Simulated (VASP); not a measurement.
# SrFe2As2: what a Hubbard U does to the moments, part 2 of 2

How do the moments of SrFe2As2 change with U? The starting structure is a measured crystal structure from the Crystallography Open Database. The reference starts from antiferromagnetic moments, in one pattern that fits into this cell.

VASP 6.6.1.

Results so far: PBEsol 1.73 μB on Fe; PBEsol+U (Fe d 1 eV) 2.28 μB on Fe.

## (4) Run with PBEsol+U (Fe d 2 eV) (continued)

Level of this step: PBEsol, DFT+U (Fe d 2 eV), spin-polarised from an antiferromagnetic start; plane waves and PAW (Sr_sv, As, Fe) (VASP).

OUTCAR, selected parts (step 4):

```text
  Total        1.1138365      0.4083242      0.4556221      0.0000000      0.0000000      0.0000000
  in kB       18.8610683      6.9143272      7.7152431      0.0000000      0.0000000      0.0000000
  external PRESSURE =      11.1635462 kB  Pullay stress =       0.0000000 kB

 POSITION                                       TOTAL-FORCE (eV/Angst)
 -----------------------------------------------------------------------------------
      0.00000      0.00000      0.00000         0.000000     -0.000000      0.000000
      2.75875      2.78915      7.85500         0.000000     -0.000000     -0.133899
      2.75875      2.78915      4.44150         0.000000     -0.000000      0.133899
      1.37938      1.39457      3.07412        -0.000000     -0.000000      0.000000
      4.13813      4.18372      9.22237        -0.000000      0.000000      0.000000
 -----------------------------------------------------------------------------------
    total drift:                                0.000000     -0.000000      0.000000

  FREE ENERGIE OF THE ION-ELECTRON SYSTEM (eV)
  ---------------------------------------------------
  free  energy   TOTEN  =       -29.0550660251 eV

  energy  without entropy=      -29.0560153787  energy(sigma->0) =      -29.05538248

 magnetization (x)
# of ion       s       p       d       tot
------------------------------------------
    1        0.000   0.000   0.000   0.000
    2        0.000   0.000   0.000   0.000
    3        0.000   0.000   0.000   0.000
    4        0.034   0.056   2.609   2.699
    5       -0.034  -0.056  -2.609  -2.699
--------------------------------------------------
tot          0.000   0.000   0.000   0.000

[... 2 parts as in an earlier step ...]

[... 1 further part left out ...]
[key lines of the parts left out:]
E-fermi :   5.1715
```

PBEsol+U (Fe d 2 eV): the moments inside the Fe spheres have a mean size of 2.70 μB, and the cell carries 0.00 μB, with no gap.

## (5) Run with PBEsol+U (Fe d 4 eV)

Against step 2 the input has LDAU = .TRUE., LDAUTYPE = 2, LDAUL = -1 -1 2, LDAUU = 0 0 4, LDAUJ = 0 0 0 and LDAUPRINT = 1.

INCAR reads:

```
SYSTEM = SrFe2As2
PREC = Accurate
ENCUT = 400
EDIFF = 1E-07
NELM = 200
ISMEAR = 1
SIGMA = 0.15
LREAL = .FALSE.
ALGO = Normal
GGA = PS
NBANDS = 26
ISPIN = 2
MAGMOM = 0 0 0 3.6 -3.6
LDAU = .TRUE.
LDAUTYPE = 2
LDAUL = -1 -1 2
LDAUU = 0 0 4
LDAUJ = 0 0 0
LDAUPRINT = 1
LASPH = .TRUE.
LMAXMIX = 4
LORBIT = 11
LWAVE = .FALSE.
LCHARG = .FALSE.
KPAR = 8
```

POSCAR reads:

```
SrFe2As2
1.0
    0.0000000000      2.7891500000      6.1482500000
    2.7587500000      0.0000000000      6.1482500000
    2.7587500000      2.7891500000      0.0000000000
Sr As Fe
1 2 2
Direct
    0.0000000000      0.0000000000      0.0000000000
    0.6388000000      0.6388000000      0.3612000000
    0.3612000000      0.3612000000      0.6388000000
    0.2500000000      0.2500000000      0.2500000000
    0.7500000000      0.7500000000      0.7500000000
```

KPOINTS reads:

```
Automatic mesh
0
Gamma
8 8 8
0 0 0
```

PAW data sets: Sr_sv, As and Fe (PBE family, release 64).

On the command line:

```console
> mpirun -np 8 vasp_std
```

What it wrote:

```text
[... set-up lines as in an earlier step ...]
 entering main loop
       N       E                     dE             d eps       ncg     rms          rms(c)
DAV:   1     0.246658842384E+03    0.24666E+03   -0.13226E+04  9880   0.114E+03
DAV:   2    -0.771625427900E+01   -0.25438E+03   -0.24556E+03  9884   0.298E+02
DAV:   3    -0.288915351592E+02   -0.21175E+02   -0.20675E+02 12626   0.981E+01
DAV:   4    -0.299043061916E+02   -0.10128E+01   -0.10031E+01 16456   0.199E+01
[...]
DAV:  22    -0.264641411536E+02   -0.13292E-05   -0.41807E-06 13886   0.133E-02    0.183E-03
DAV:  23    -0.264641410466E+02    0.10706E-06   -0.68976E-07  7796   0.663E-03    0.101E-03
DAV:  24    -0.264641410624E+02   -0.15818E-07   -0.67532E-07  8872   0.452E-03
   1 F= -.26464141E+02 E0= -.26463505E+02  d E =-.190766E-02  mag=    -0.0000
```

It took 66 s on 8 MPI ranks of Intel Xeon 6975P-C (Granite Rapids), shared host; peak memory 3.9 GiB.

Parts of OUTCAR (step 5):

```text
  Total        3.3405310      2.7065565      2.8715282     -0.0000000      0.0000000      0.0000000
  in kB       56.5666363     45.8312757     48.6248129     -0.0000000      0.0000000      0.0000000
  external PRESSURE =      50.3409083 kB  Pullay stress =       0.0000000 kB

 POSITION                                       TOTAL-FORCE (eV/Angst)
 -----------------------------------------------------------------------------------
      0.00000      0.00000      0.00000         0.000000      0.000000      0.000000
      2.75875      2.78915      7.85500         0.000000      0.000000     -0.710990
      2.75875      2.78915      4.44150         0.000000      0.000000      0.710990
      1.37938      1.39457      3.07412        -0.000000     -0.000000     -0.000000
      4.13813      4.18372      9.22237         0.000000      0.000000      0.000000
 -----------------------------------------------------------------------------------
    total drift:                                0.000000     -0.000000      0.000000

  FREE ENERGIE OF THE ION-ELECTRON SYSTEM (eV)
  ---------------------------------------------------
  free  energy   TOTEN  =       -26.4641410624 eV

  energy  without entropy=      -26.4622334056  energy(sigma->0) =      -26.46350518

 magnetization (x)
# of ion       s       p       d       tot
------------------------------------------
    1        0.000   0.000   0.000   0.000
    2        0.000   0.000   0.000   0.000
    3        0.000   0.000   0.000   0.000
    4        0.038   0.062   2.941   3.040
    5       -0.038  -0.062  -2.941  -3.040
--------------------------------------------------
tot          0.000   0.000   0.000   0.000

[... 2 parts as in an earlier step ...]

[... 1 further part left out ...]
[key lines of the parts left out:]
E-fermi :   5.0922
```

PBEsol+U (Fe d 4 eV): the moments inside the Fe spheres have a mean size of 3.04 μB, and the cell carries 0.00 μB, with no gap.

## (6) The runs compared

```csv
run,mean size of the moment on Fe (μB),cell (μB),gap on the mesh (eV),core minutes
PBEsol,1.73,0.0,none,6.8
PBEsol+U (Fe d 1 eV),2.28,0.0,none,8.67
PBEsol+U (Fe d 2 eV),2.7,0.0,none,8.13
PBEsol+U (Fe d 4 eV),3.04,0.0,none,8.8
```

Core minutes are wall time times ranks of the run shown, on a shared host.

## (7) Summary of results

```yaml
mean_size_of_the_moment_on_fe_pbesol: 1.73 μB
mean_size_of_the_moment_on_fe_pbesol_u_fe_d_1_ev: 2.28 μB
mean_size_of_the_moment_on_fe_pbesol_u_fe_d_2_ev: 2.70 μB
mean_size_of_the_moment_on_fe_pbesol_u_fe_d_4_ev: 3.04 μB
```

In order of rising U the Fe moment is 1.73, 2.28, 2.70, 3.04 μB, and no run opens a gap in this antiferromagnetic order. DFT+U can end in one of several states, and no search among them was made. Orbital moments aren't included. Experiment finds antiferromagnetic order in this phase at low temperature (arxiv:0807.2608), which need not be an order tried here. Moments are counted inside the PAW spheres, so the part between the atoms is missing from them. The magnetic order was set by hand and not searched for; longer or canted orders weren't tried. Further runs on this material are not shown.

[Lines on the potential files, build, host, timing and source positions are cut from VASP's logs without a mark.]

[Logs are printed without paths, hosts, clocks, repeated set-up lines and the standing remarks that a program may print on its own settings, such as how far it seeks lower states.]

[Hosts, paths, dates, database ids (printed as entryN), source tags and the programs' standing remarks are cut or masked in the printed files.]
